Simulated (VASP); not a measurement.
Set up this calculation in VASP 6.6.1, as the native input.

```yaml
Task: single point
Functional: PBEsol
Potentials_or_basis: VASP PAW PBE potentials, release 64 (Hf_pv, Ge_d)
Cutoff: 520 eV
k_mesh: 15 × 15 × 8
Occupations: gaussian, width 0.1 eV
Spin: no spin polarisation
Dipole_correction: no
Further_INCAR_settings: ALGO = Fast; EDIFF = 1e-06; NBANDS = 32
```

The structure of HfGe lies in POSCAR:

```
HfGe
1.0
    3.7645503331      0.0000000000      0.0000000000
   -1.8822751665      3.2601962223      0.0000000000
    0.0000000000      0.0000000000      5.8590079324
Hf Ge
2 2
Direct
    0.6666666700      0.3333333300      0.7500000000
    0.3333333300      0.6666666700      0.2500000000
    0.0000000000      0.0000000000      0.0000000000
    0.0000000000      0.0000000000      0.5000000000
```

The cell comes from a database or a generator and needn't be the stable form of this composition.

The cell isn't the ideal one: C replaced by Ge, lengths x 1.105, strained and moved within the space group.

These files were run (other wordings do the same):

INCAR

```
  PREC = Accurate
  ENCUT = 520
  EDIFF = 1E-6
  ISMEAR = 0
  SIGMA = 0.1
  LREAL = False
  LASPH = True
  NELM = 100
  ALGO = Fast
  ISIF = 2
  LWAVE = False
  LCHARG = True
  GGA = PS
  LELF = True
  LVHAR = True
  NBANDS = 32
```

KPOINTS

```
regular mesh
0
Gamma
  15 15 8
```

Potentials or basis: VASP PAW PBE potentials, release 64 (Hf_pv, Ge_d).

Command:

```sh
$ cat potpaw_PBE.64/Hf_pv/POTCAR potpaw_PBE.64/Ge_d/POTCAR > POTCAR
$ mpirun -np 1 vasp_std > vasp.out
```

Results of the run:

The pressure is 10.7 GPa. The band gap on the k mesh is none (metal or under the smearing width).

Caveat: the PAW data sets were made with another functional, which shifts forces and pressure a little.

Wall time 2.9 min on 1 thread of Intel(R) Xeon(R) 6975P-C (Granite Rapids), on a shared host, peak memory 0.38 GiB.
